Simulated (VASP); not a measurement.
# PbO: convergence, response to an epitaxial strain

PbO, P4/nmm (no. 129), 4 atoms in the cell. PBEsol, relaxations at fixed in-plane lattice; PAW potentials Pb_d, O (PBE set). VASP 6.6.1.

Wanted: D ln c / d ln a, c relaxed at each in-plane lattice within 0.03 d ln c / d ln a; biaxial modulus within 3 %.

The series start from Cutoff ENCUT (eV): 550; k mesh: 4 × 4 × 4; EDIFFG: -0.002; Largest in-plane strain: 0.02. Each series keeps the choices made before it, and each single choice may use up half of a tolerance. Times cover all steps of a run.

## Cutoff ENCUT (eV)

| Cutoff ENCUT (eV) | D ln c / d ln a, c relaxed at each in-plane lattice (d ln c / d ln a) | Biaxial modulus (GPa) | Time (s) |
|---|---|---|---|
| 350 | -1.329 | 140.7 | 240 |
| 400 | -1.351 | 127.6 | 275 |
| 450 | -1.416 | 118.4 | 358 |
| 500 | -1.512 | 114.3 | 330 |
| 550 | -1.503 | 114.1 | 294 |
| 600 | -1.521 | 113.8 | 347 |
| 700 (reference) | -1.466 | 114.6 | 530 |

## k mesh

| k mesh | D ln c / d ln a, c relaxed at each in-plane lattice (d ln c / d ln a) | Biaxial modulus (GPa) | Time (s) |
|---|---|---|---|
| 2 × 2 × 2 | -1.044 | 114.3 | 238 |
| 3 × 3 × 3 | -1.347 | 118.2 | 305 |
| 4 × 4 × 4 | -1.466 | 114.6 | 530 |
| 6 × 6 × 5 | -1.447 | 114.8 | 809 |
| 8 × 8 × 6 (reference) | -1.443 | 114.9 | 1292 |

## EDIFFG

| EDIFFG | D ln c / d ln a, c relaxed at each in-plane lattice (d ln c / d ln a) | Biaxial modulus (GPa) | Time (s) |
|---|---|---|---|
| -0.05 | -0.600 | 122.2 | 491 |
| -0.02 | -1.052 | 118.7 | 568 |
| -0.01 | -1.290 | 116.8 | 594 |
| -0.005 | -1.434 | 115.3 | 738 |
| -0.002 | -1.447 | 114.8 | 809 |
| -0.0005 (reference) | -1.479 | 114.4 | 965 |

## Largest in-plane strain

| Largest in-plane strain | D ln c / d ln a, c relaxed at each in-plane lattice (d ln c / d ln a) | Biaxial modulus (GPa) | Time (s) |
|---|---|---|---|
| 0.03 | -1.501 | 114.5 | 1092 |
| 0.02 | -1.479 | 114.4 | 965 |
| 0.01 | -1.459 | 114.4 | 792 |
| 0.005 (reference) | -1.437 | 114.7 | 721 |

## Question

The rows run from the loosest to the tightest. For each series: choose the loosest value from which every tighter one stays within half of the tolerance.

## Answer

- Cutoff ENCUT (eV): 700, the tightest run, since the next looser one is off by more than half of the tolerance (convergence isn't shown beyond it)
- k mesh: 6 × 6 × 5
- EDIFFG: -0.0005, the tightest run, since the next looser one is off by more than half of the tolerance (convergence isn't shown beyond it)
- Largest in-plane strain: 0.005, the tightest run, since the next looser one is off by more than half of the tolerance (convergence isn't shown beyond it)

## All choices together

| Input | D ln c / d ln a, c relaxed at each in-plane lattice (d ln c / d ln a) | Biaxial modulus (GPa) | Time (s) |
|---|---|---|---|
| only the atoms relax, so c stays (naive) | 0.000 | 134.5 | 183 |
| chosen settings | -1.437 | 114.7 | 721 |
| reference settings throughout | -1.432 | 114.9 | 1155 |

The chosen settings stay within the tolerance of the reference run, but the reference itself isn't shown to be converged in: Cutoff ENCUT (eV), EDIFFG, Largest in-plane strain.

## The input

INCAR.step1:
```
PREC     = Accurate       # precision mode
ENCUT    = 700            # plane-wave cutoff, eV
EDIFF    = 1E-8           # SCF threshold, eV
ISMEAR   = 0              # smearing method
SIGMA    = 0.05           # smearing width, eV
LREAL    = F              # projectors in reciprocal space
LASPH    = T              # aspherical terms in the spheres
NELM     = 100            # most SCF steps
ALGO     = Normal         # electronic algorithm
LWAVE    = F              # write WAVECAR
LCHARG   = F              # write CHGCAR
GGA      = PS             # functional
IBRION   = 2              # ionic algorithm
NSW      = 60             # ionic steps
ISIF     = 3              # what is computed and relaxed
EDIFFG   = -0.002         # ionic threshold
POTIM    = 0.5            # step
KPAR     = 4             
```

INCAR.step2, as INCAR.step1 but for:
```
- EDIFFG = -0.002
+ EDIFFG = -5E-4
+ LATTICE_CONSTRAINTS = .FALSE. .FALSE. .TRUE.
```

KPOINTS:
```
Automatic mesh
0
Gamma
  6 6 5
  0 0 0
```

POSCAR.step1:
```
PbO
1.0
    3.9900000000      0.0000000000      0.0000000000
    0.0000000000      3.9900000000      0.0000000000
    0.0000000000      0.0000000000      5.0100000000
Pb O
2 2
Direct
    0.5000000000      0.0000000000      0.7600000000
    0.0000000000      0.5000000000      0.2400000000
    0.5000000000      0.5000000000      0.0000000000
    0.0000000000      0.0000000000      0.0000000000
```

POSCAR.step2:
```
PbO
1.0
    3.9889000537      0.0000000000      0.0000000000
    0.0000000000      3.9889000537      0.0000000000
    0.0000000000      0.0000000000      5.0503103222
Pb O
2 2
Direct
    0.5000000000      0.0000000000      0.7652653375
    0.0000000000      0.5000000000      0.2347346625
    0.5000000000      0.5000000000      0.0000000000
    0.0000000000      0.0000000000      0.0000000000
```

POSCAR.step4:
```
PbO
1.0
    3.9689555534      0.0000000000      0.0000000000
    0.0000000000      3.9689555534      0.0000000000
    0.0000000000      0.0000000000      5.0503103222
Pb O
2 2
Direct
    0.5000000000      0.0000000000      0.7652653375
    0.0000000000      0.5000000000      0.2347346625
    0.5000000000      0.5000000000      0.0000000000
    0.0000000000      0.0000000000      0.0000000000
```

POSCAR.step6:
```
PbO
1.0
    3.9789278036      0.0000000000      0.0000000000
    0.0000000000      3.9789278036      0.0000000000
    0.0000000000      0.0000000000      5.0503103222
Pb O
2 2
Direct
    0.5000000000      0.0000000000      0.7652653375
    0.0000000000      0.5000000000      0.2347346625
    0.5000000000      0.5000000000      0.0000000000
    0.0000000000      0.0000000000      0.0000000000
```

POSCAR.step8:
```
PbO
1.0
    3.9988723038      0.0000000000      0.0000000000
    0.0000000000      3.9988723038      0.0000000000
    0.0000000000      0.0000000000      5.0503103222
Pb O
2 2
Direct
    0.5000000000      0.0000000000      0.7652653375
    0.0000000000      0.5000000000      0.2347346625
    0.5000000000      0.5000000000      0.0000000000
    0.0000000000      0.0000000000      0.0000000000
```

POSCAR.step10:
```
PbO
1.0
    4.0088445540      0.0000000000      0.0000000000
    0.0000000000      4.0088445540      0.0000000000
    0.0000000000      0.0000000000      5.0503103222
Pb O
2 2
Direct
    0.5000000000      0.0000000000      0.7652653375
    0.0000000000      0.5000000000      0.2347346625
    0.5000000000      0.5000000000      0.0000000000
    0.0000000000      0.0000000000      0.0000000000
```

Commands (each step's output is kept before the next begins):
```
cat potpaw_PBE.64/Pb_d/POTCAR potpaw_PBE.64/O/POTCAR > POTCAR
cp INCAR.step1 INCAR
cp POSCAR.step1 POSCAR
mpirun -np 4 vasp_std > vasp.out
# POSCAR: the relaxed cell with a and b scaled by 1
cp INCAR.step2 INCAR
cp POSCAR.step2 POSCAR
mpirun -np 4 vasp_std > vasp.out
cp CONTCAR POSCAR
mpirun -np 4 vasp_std > vasp.out
# POSCAR: the relaxed cell with a and b scaled by 0.995
cp POSCAR.step4 POSCAR
mpirun -np 4 vasp_std > vasp.out
cp CONTCAR POSCAR
mpirun -np 4 vasp_std > vasp.out
# POSCAR: the relaxed cell with a and b scaled by 0.9975
cp POSCAR.step6 POSCAR
mpirun -np 4 vasp_std > vasp.out
cp CONTCAR POSCAR
mpirun -np 4 vasp_std > vasp.out
# POSCAR: the relaxed cell with a and b scaled by 1.0025
cp POSCAR.step8 POSCAR
mpirun -np 4 vasp_std > vasp.out
cp CONTCAR POSCAR
mpirun -np 4 vasp_std > vasp.out
# POSCAR: the relaxed cell with a and b scaled by 1.005
cp POSCAR.step10 POSCAR
mpirun -np 4 vasp_std > vasp.out
cp CONTCAR POSCAR
mpirun -np 4 vasp_std > vasp.out
```

The chosen input took VASP 6.6.1 721 s on 4 cores (AMD EPYC 9R45 (Zen 5)), a shared host.

## An input that fails: the whole cell relaxes, so the strain is gone

It runs to its end, but against the unchanged starting input it is off by 1.463 d ln c / d ln a in the D ln c / d ln a, c relaxed at each in-plane lattice, 100 % in the biaxial modulus.

Changes against the starting input:
```
(steps 2 and 3 and 4 and 5 and 6 and 7 and 8 and 9 and 10 and 11)
- LATTICE_CONSTRAINTS = .FALSE. .FALSE. .TRUE.
```
